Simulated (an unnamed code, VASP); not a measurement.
**HfS2: VASP beside the unnamed code**

Aim: how closely do two programs agree when they are given the same cell, functional and k mesh?

Calculated with the unnamed code; plane waves, with VASP 6.6.1 beside it; single point at PBE.

### Step 1. Set-up

The structure is trigonal, space group P-3m1 (No. 164). Conventional cell: a = 3.640 Å, b = 3.640 Å, c = 6.056 Å, α = 90.00°, β = 90.00°, γ = 120.00°. Hf has 6 S at 2.54 Å nearest. Nearest to S lie 3 Hf at 2.54 Å. Farther neighbours and most contacts between anions are not listed.

Structure file:

```cif
data_structure
_symmetry_space_group_name_H-M 'P 1'
_symmetry_Int_Tables_number 1
_cell_length_a 3.6397
_cell_length_b 3.6397
_cell_length_c 6.0556
_cell_angle_alpha 90.000
_cell_angle_beta 90.000
_cell_angle_gamma 120.000
_cell_volume 69.47
loop_
_atom_site_label
_atom_site_type_symbol
_atom_site_fract_x
_atom_site_fract_y
_atom_site_fract_z
_atom_site_occupancy
Hf1 Hf 0.00000 0.00000 0.00000 1
S2 S 0.33333 0.66667 0.23605 1
S3 S 0.66667 0.33333 0.76395 1
```

### Step 2. VASP: single point, PBE

A single point gives forces, pressure and levels at one fixed geometry, so differences don't come from the geometry; what else differs is listed under the comparison.

Lines of VASP's logs that name or quote its potential files are left out.

File INCAR:

```
SYSTEM = HfS2
PREC = Accurate
ENCUT = 340
EDIFF = 1E-08
NELM = 100
ISMEAR = 0
SIGMA = 0.05
LREAL = .FALSE.
ALGO = Normal
GGA = PE
NBANDS = 18
LASPH = .TRUE.
LORBIT = 11
LWAVE = .TRUE.
LCHARG = .FALSE.
KPAR = 4
```

File POSCAR:

```
HfS2
1.0
    3.6396641800      0.0000000000      0.0000000000
   -1.8198320900      3.1520416411      0.0000000000
    0.0000000000      0.0000000000      6.0555624700
Hf S
1 2
Direct
    0.0000000000      0.0000000000      0.0000000000
    0.3333333333      0.6666666667      0.2360479500
    0.6666666667      0.3333333333      0.7639520500
```

File KPOINTS:

```
Automatic mesh
0
Gamma
4 4 3
0 0 0
```

Potentials, in the order of the species: Hf_sv_GW and S_GW (PBE family, release 64).

Run with:

```
mpirun -np 4 vasp_std
```

Numbers of over 12 decimals in the logs are rounded to 6 here.

The program printed:

```text
[banner, memory and clock lines left out]
running    4 mpi-ranks, on    1 nodes
 distrk:  each k-point on    1 cores,    4 groups
 distr:  one band on    1 cores,    1 groups

 POSCAR found type information on POSCAR HfS
 POSCAR found :  2 types and       3 ions
 LDA part: xc-table for (Slater+PW92), standard interpolation
 POSCAR, INCAR and KPOINTS ok, starting setup
 FFT: planning ... GRIDC
 FFT: planning ... GRID_SOFT
 FFT: planning ... GRID
 WAVECAR not read
 entering main loop
       N       E                     dE             d eps       ncg     rms          rms(c)
DAV:   1     0.126578803534E+03    0.12658E+03   -0.94063E+03   324   0.861E+02
DAV:   2    -0.211189187359E+02   -0.14770E+03   -0.14599E+03   426   0.240E+02
DAV:   3    -0.282597464900E+02   -0.71408E+01   -0.71246E+01   440   0.579E+01
DAV:   4    -0.284869200000E+02   -0.22717E+00   -0.22710E+00   542   0.769E+00
DAV:   5    -0.284887451890E+02   -0.18252E-02   -0.18251E-02   440   0.684E-01    0.856E+01
DAV:   6    -0.257903722686E+02    0.26984E+01   -0.67115E+00   340   0.125E+01    0.630E+01
DAV:   7    -0.258849964184E+02   -0.94624E-01   -0.41215E+00   412   0.110E+01    0.746E+00
DAV:   8    -0.256344884227E+02    0.25051E+00   -0.11781E+00   382   0.546E+00    0.220E+00
DAV:   9    -0.256139320173E+02    0.20556E-01   -0.16344E-01   402   0.212E+00    0.721E+00
DAV:  10    -0.256112772875E+02    0.26547E-02   -0.27478E-02   426   0.893E-01    0.203E+00
DAV:  11    -0.256113637236E+02   -0.86436E-04   -0.13876E-03   428   0.222E-01    0.157E+00
DAV:  12    -0.256113291839E+02    0.34540E-04   -0.18080E-04   478   0.907E-02    0.401E-01
DAV:  13    -0.256113381492E+02   -0.89653E-05   -0.19897E-05   422   0.252E-02    0.150E-01
DAV:  14    -0.256113406180E+02   -0.24689E-05   -0.47254E-06   398   0.130E-02    0.608E-02
DAV:  15    -0.256113406213E+02   -0.32946E-08   -0.89540E-07   440   0.566E-03    0.338E-02
DAV:  16    -0.256113406842E+02   -0.62821E-07   -0.15944E-07   438   0.235E-03    0.182E-03
DAV:  17    -0.256113407024E+02   -0.18246E-07   -0.22659E-08   374   0.907E-04    0.248E-03
DAV:  18    -0.256113407192E+02   -0.16819E-07   -0.58602E-09   272   0.474E-04    0.413E-04
DAV:  19    -0.256113407128E+02    0.63892E-08   -0.56560E-10   216   0.168E-04
   1 F= -.25611341E+02 E0= -.25611341E+02  d E =-.271150E-35
 writing wavefunctions
```

From OUTCAR (step 2):

```text
ion  position               nearest neighbor table
   1  0.000  0.000  0.000-   2 2.54   3 2.54   2 2.54   3 2.54   3 2.54   2 2.54
   2  0.333  0.667  0.236-   1 2.54   1 2.54   1 2.54
   3  0.667  0.333  0.764-   1 2.54   1 2.54   1 2.54

  LATTYP: Found a hexagonal cell.
 ALAT       =     3.6396641800
 C/A-ratio  =     1.6637695596

 Subroutine GETGRP returns: Found 12 space group operations
 (whereof 12 operations were pure point group operations)

The static configuration has the point symmetry D_3d.

 Found      9 irreducible k-points:

   k-points           NKPTS =      9   k-points in BZ     NKDIM =      9   number of bands    NBANDS=     18

   dimension x,y,z NGX =    24 NGY =   24 NGZ =   36
   dimension x,y,z NGXF=    48 NGYF=   48 NGZF=   72

   ENCUT  =  340.0 eV  24.99 Ry    5.00 a.u.   5.47  5.47  9.10*2*pi/ulx,y,z

   NELECT =      24.0000    total number of electrons

 k-points in reciprocal lattice and weights: Automatic mesh
   0.00000000  0.00000000  0.00000000       0.021
   0.25000000 -0.00000000  0.00000000       0.125
   0.50000000 -0.00000000  0.00000000       0.062
   0.25000000  0.25000000  0.00000000       0.125
   0.00000000  0.00000000  0.33333333       0.042
   0.25000000 -0.00000000  0.33333333       0.125
   0.00000000  0.25000000  0.33333333       0.125
   0.50000000 -0.00000000  0.33333333       0.125
   0.25000000  0.25000000  0.33333333       0.250

 average (electrostatic) potential at core
       1 -87.7962       2 -89.5398       3 -89.5398

 E-fermi :   4.5560

 k-point     1 :       0.0000    0.0000    0.0000
  band No.  band energies     occupation
    ...
      8       1.3869      2.00000
      9       1.3869      2.00000
     10       4.0957      2.00000
     11       4.1225      2.00000
     12       4.1225      2.00000
     13       6.1425      0.00000
     14       6.1425      0.00000
     15       6.8255      0.00000
     16       9.6746      0.00000
     17       9.7152      0.00000
    ...

 k-point     2 :       0.2500   -0.0000    0.0000
  band No.  band energies     occupation
    ...
      8       0.9389      2.00000
      9       1.5656      2.00000
     10       1.6665      2.00000
     11       3.1691      2.00000
     12       3.7802      2.00000
     13       5.8322      0.00000
     14       7.3916      0.00000
     15       7.6716      0.00000
     16       9.5987      0.00000
     17       9.8609      0.00000
    ...

 k-point     3 :       0.5000   -0.0000    0.0000
  band No.  band energies     occupation
    ...
      8       1.3080      2.00000
      9       1.7015      2.00000
     10       1.7600      2.00000
     11       2.4100      2.00000
     12       2.9206      2.00000
     13       5.4590      0.00000
     14       8.1771      0.00000
     15       8.1869      0.00000
     16      10.5043      0.00000
     17      10.5934      0.00000
    ...

  Total        0.7609778      0.7609778      0.7894989      0.0000000      0.0000000      0.0000000
  in kB       17.5499077     17.5499077     18.2076697      0.0000000      0.0000000      0.0000000
  external PRESSURE =      17.7691617 kB  Pullay stress =       0.0000000 kB

  energy-cutoff  :      340.00
  volume of cell :       69.47
      direct lattice vectors                 reciprocal lattice vectors
     3.639664180  0.000000000  0.000000000     0.274750623  0.158627346  0.000000000
    -1.819832090  3.152041641  0.000000000     0.000000000  0.317254692  0.000000000
     0.000000000  0.000000000  6.055562470     0.000000000  0.000000000  0.165137426

 POSITION                                       TOTAL-FORCE (eV/Angst)
 -----------------------------------------------------------------------------------
      0.00000      0.00000      0.00000         0.000000      0.000000      0.000000
     -0.00000      2.10136      1.42940         0.000000     -0.000000      0.199911
      1.81983      1.05068      4.62616        -0.000000      0.000000     -0.199911
 -----------------------------------------------------------------------------------
    total drift:                               -0.000000     -0.000000      0.000000

  FREE ENERGIE OF THE ION-ELECTRON SYSTEM (eV)
  ---------------------------------------------------
  free  energy   TOTEN  =       -25.6113407128 eV

  energy  without entropy=      -25.6113407128  energy(sigma->0) =      -25.61134071

 total charge
# of ion       s       p       d       f       tot
--------------------------------------------------
    1        3.969   5.999   1.207   0.052  11.227
    2        1.326   2.404   0.030   0.000   3.759
    3        1.326   2.404   0.030   0.000   3.759
--------------------------------------------------
tot          6.622  10.806   1.266   0.052  18.746

[... 3 further parts left out ...]
```

The run ends at a pressure of 1.78 GPa, with forces up to 0.20 eV/Å.

### Step 3. The unnamed code: single point, PBE

The unnamed code runs on its default PAW (the set named soft_2) files.

The same cell, functional, mesh and smearing now go to the unnamed code, which takes its cutoff from its data sets.

File input.yaml:

```yaml
crystal:
  lattice:
    - [3.63966418, 0.0, 0.0]
    - [-1.81983209, 3.1520416411, 0.0]
    - [0.0, 0.0, 6.05556247]
  atoms:
    - { symbol: Hf, position: [0.0, 0.0, 0.0] }
    - { symbol: S, position: [0.3333333333, 0.6666666667, 0.23604795] }
    - { symbol: S, position: [0.6666666667, 0.3333333333, 0.76395205] }
hamiltonian:
  xc: pbe
  pseudopotentials: { kind: paw }
kpoints:
  mp_grid: { grid: [4, 4, 3] }
scf:
  occupations: { method: gaussian, width: 0.05 }
  n_extra_bands: 4
output:
  forces: true
  stress: true
  eigenvalues: true
```

Run with:

```
dft run input.yaml --threads 2 --pin off --max-ram 4608MiB --backend cpu --events-out ev --progress --plain --runs-dir out
```

The program printed:

```text
scf.n_extra_bands = 4 over 19 filled bands (N_el = 38.0): the run solves 23 bands
Engine: dft, aarch64-unknown-linux-gnu
Pseudopotentials: kind: paw
Pseudopotential: Hf, paw, valence charge 26, recommended cutoff 420 eV (normal), Hf.paw
Pseudopotential: S, paw, valence charge 6, recommended cutoff 420 eV (normal), S.paw
Functional definition: PBE
  parameter kappa = 0.804
  parameter beta = 0.066725
  exchange = pbe_x(kappa = kappa, mu = beta*pi^2/3)
  correlation = pbe_c(beta = beta)
Crystal: 3 atoms, lattice volume = 69.472 Å³
Basis set: ecut = 420 eV, 1317 PW (Γ), exchange–correlation on 50×50×90 points (8 copies of the dense FFT grid, shifted against one another)
Bands: 23, of which v1, the nominal top of the filled ones, is band 19 counted from 1 (18 counted from 0)
Symmetry: 12 space group operations
Space group: P-3m1 (ITA 164), of the structure as read, at distance tolerance 4.1e-5 Å
k-points: 9 of 48
Non-local potential: Hf, projectors of the file, l = 0: 3, l = 1: 2, l = 2: 2, l = 3: 3
Non-local potential: S, projectors of the file, l = 0: 2, l = 1: 2, l = 2: 2
PAW form: soft (Blöchl's): semilocal exchange-correlation on the pseudo side does not see the compensation charge
PAW one-centre angular grid: Hf, 590 points (default); XC on 64 Gauss nodes
PAW one-centre angular grid: S, 110 points (default); XC on 64 Gauss nodes
Initial density: superposition of atomic densities (neutral atoms: chi_scale 0, normalization atom), corrected by the library's trained network
Initial wavefunctions: pseudopotential atomic-orbital guess
Functional: x = pbe(κ = 0.804, μ = 0.219515), c = pbe(β = 0.066725)
SCF iter   1: F=—  HF=-17530.113743 eV  |F-HF|=—  |Δ(HF+E_count)|=         —  Δρ=1.82e-3  dr2=2.64e-3  ethr=1.77e-3  ⟨swp⟩=5.6  Hψ=866  notcnv=0
preconditioner: auto → Resta (q_TF=auto, 2.467 Å⁻¹)  ε∞=5.3  [insulator: Δε(μ)=1.261 eV  Ē_g=11.715 eV  σ=0.050 eV  W_gap=1.00  n_scr=22 (ndim 8)  ℏωp=24.4 eV  f_vac=0.109  D(μ)=0.00/eV (n_scr^D=0)  ε∞_Penn≈5.3]
SCF iter   2: F=—  HF=-17530.112751 eV  |F-HF|=—  |Δ(HF+E_count)|=   9.93e-4  Δρ=9.60e-4  dr2=4.63e-4  ethr=6.94e-6  ⟨swp⟩=2.3  Hψ=461  notcnv=0
SCF iter   3: F=—  HF=-17530.113042 eV  |F-HF|=—  |Δ(HF+E_count)|=   2.92e-4  Δρ=3.28e-4  dr2=6.88e-5  ethr=1.22e-6  ⟨swp⟩=2.0  Hψ=334  notcnv=0
SCF iter   4: F=—  HF=-17530.113068 eV  |F-HF|=—  |Δ(HF+E_count)|=   2.53e-5  Δρ=1.18e-4  dr2=8.63e-6  ethr=1.81e-7  ⟨swp⟩=2.0  Hψ=344  notcnv=0
SCF iter   5: F=—  HF=-17530.113069 eV  |F-HF|=—  |Δ(HF+E_count)|=   1.53e-6  Δρ=5.83e-5  dr2=2.92e-6  ethr=2.27e-8  ⟨swp⟩=2.0  Hψ=366  notcnv=0
SCF iter   6: F=—  HF=-17530.113073 eV  |F-HF|=—  |Δ(HF+E_count)|=   3.83e-6  Δρ=1.45e-5  dr2=2.01e-7  ethr=7.68e-9  ⟨swp⟩=2.0  Hψ=342  notcnv=0
SCF iter   7: F=-17530.113073 eV  HF=-17530.113073 eV  |F-HF|=1.78e-8  |Δ(HF+E_count)|=   4.59e-7  Δρ=2.92e-6  dr2=1.23e-8  ethr=2.63e-10  ⟨swp⟩=6.0  Hψ=883  notcnv=0
SCF 1 converged in 7 iterations: F = -17530.113073 eV  dr2 = 1.23e-8
  greatest PAW one-centre occupation: 0.999 electrons in one spin orbital (limit 2), on the Hf atom at site 0 (counted from 0), in its partial waves of l = 0
SCF converged after 7 iterations
Free energy (F): -17530.113073 eV
Harris-Foulkes:  -17530.113073 eV  (|F-HF|=1.78e-8)
Internal energy: -17530.113073 eV  (E = F + TS)
E sigma→0 (E₀):  -17530.113073 eV
Fermi energy:    9.022968 eV
--- Per-component energies (eV) ---
  E_band       = -230.412809
  E_kinetic    = 634.704418
  E_local      = -8467.453797  (includes V_loc(G=0)·N_el)
  E_nonlocal   = -1186.903715
  E_hartree    = 3907.412203
  E_xc         = -494.188533
  E_vxc        = -440.893928  (∫ρ·V_xc dr)
  E_paw        = -8127.379217  (= ΣΔE_a)
  E_vpaw       = 1415.304453  (= ΣTr[D̂ρ^β])
  E_aug_tail   = 0.000002  (compensation charges beyond the density's cutoff)
  E_ewald      = -3796.304433
  E_smearing   = -0.000000  (= −TS)
  E_closure    = -0.000000  (closes the sum)
  Σ components = -17530.113073   (vs F -17530.113073, Δ=0.00e0)
--- Forces (eV/Å), atoms counted from 1 ---
  atom   1  Hf     0.00000000     0.00000000     0.00000000
  atom   2  S      0.00000000    -0.00000000     0.19651781
  atom   3  S     -0.00000000     0.00000000    -0.19651781
  max |Σ_I F_I| component: 3.70e-17 eV/Å
--- Stress (GPa, compression-positive) ---
        2.210701       0.000000       0.000000
        0.000000       2.210701       0.000000
        0.000000       0.000000       2.258586
  P = ⅓ Tr σ = 2.2267 GPa (22.267 kbar)
--- Band table (eV; the first three rows and the last of 9) ---
  k-point 0: bands = [... 15 lower, 5.6622, 8.3793, 8.4057, 8.4057, 10.4243, 10.4243, 11.1070, 13.9470]
  k-point 1: bands = [... 15 lower, 5.6813, 7.2636, 8.3388, 8.3388, 10.4022, 10.4022, 11.3282, 14.2266]
  k-point 2: bands = [... 15 lower, 5.8470, 5.9431, 7.4502, 8.0594, 10.1119, 11.6750, 11.9546, 13.8794]
  k-point 8: bands = [... 15 lower, 5.6910, 6.2211, 6.4509, 7.2007, 10.9897, 11.4218, 12.4511, 13.8213]
```

Wall time 1.3 s (2 threads of Arm Neoverse N1, shared host); peak memory 0.31 GiB.

The column dr2 measures how far the density is from self-consistency, as an energy; F and HF (Harris–Foulkes) agree once it is small.

The run ends at a pressure of 2.23 GPa, with forces up to 0.20 eV/Å.

### Step 4. Differences

Known differences besides the potentials themselves: the data sets hold 38 valence electrons in the unnamed code (default PAW (the set named soft_2) files) and 24 in VASP; the cutoff is 420 eV in the unnamed code and 340 eV in VASP. Total energies have different zeros and are not compared.

The two programs side by side:

```csv
quantity,unnamed code,VASP,difference
gap on the k mesh (eV),1.237,1.242,-0.005
```

Forces (eV/Å; atoms numbered as in POSCAR):

```
atom       unnamed x, y, z          VASP x, y, z
 Hf1   0.000, 0.000, 0.000   0.000, 0.000, 0.000
  S2   0.000, 0.000, 0.197   0.000, 0.000, 0.200
  S3  0.000, 0.000, -0.197  0.000, 0.000, -0.200
```

The forces differ by 1.6 meV/Å r.m.s., which is 1.7 % of the r.m.s. force of 0.09 eV/Å (both taken over all components). Not compared: the pressure (VASP's GW data sets at this cutoff don't carry it). A gap on the mesh is an upper bound, since the band edges may lie between its points; neither run holds spin-orbit coupling, which can move the band edges of a compound of Hf.

### Step 5. Results

| Quantity | Value |
| --- | --- |
| r.m.s. force difference (single point, PBE) | 1.6 meV/Å |

**Reading.** The r.m.s. force difference is 1.6 meV/Å (single point, PBE), within the 12 meV/Å picked in this series as the mark of a large difference. Such differences can come from data sets, numerical settings and the points named under the comparisons, not from the functional's error against experiment.

[Lines on the potential files, build, host, timing and source positions are cut from VASP's logs without a mark.]

[Logs are printed without paths, hosts, clocks, repeated set-up lines and the standing remarks that a program may print on its own settings, such as how far it seeks lower states.]

[Hosts, paths, dates, database ids (printed as entryN), source tags and the programs' standing remarks are cut or masked in the printed files.]
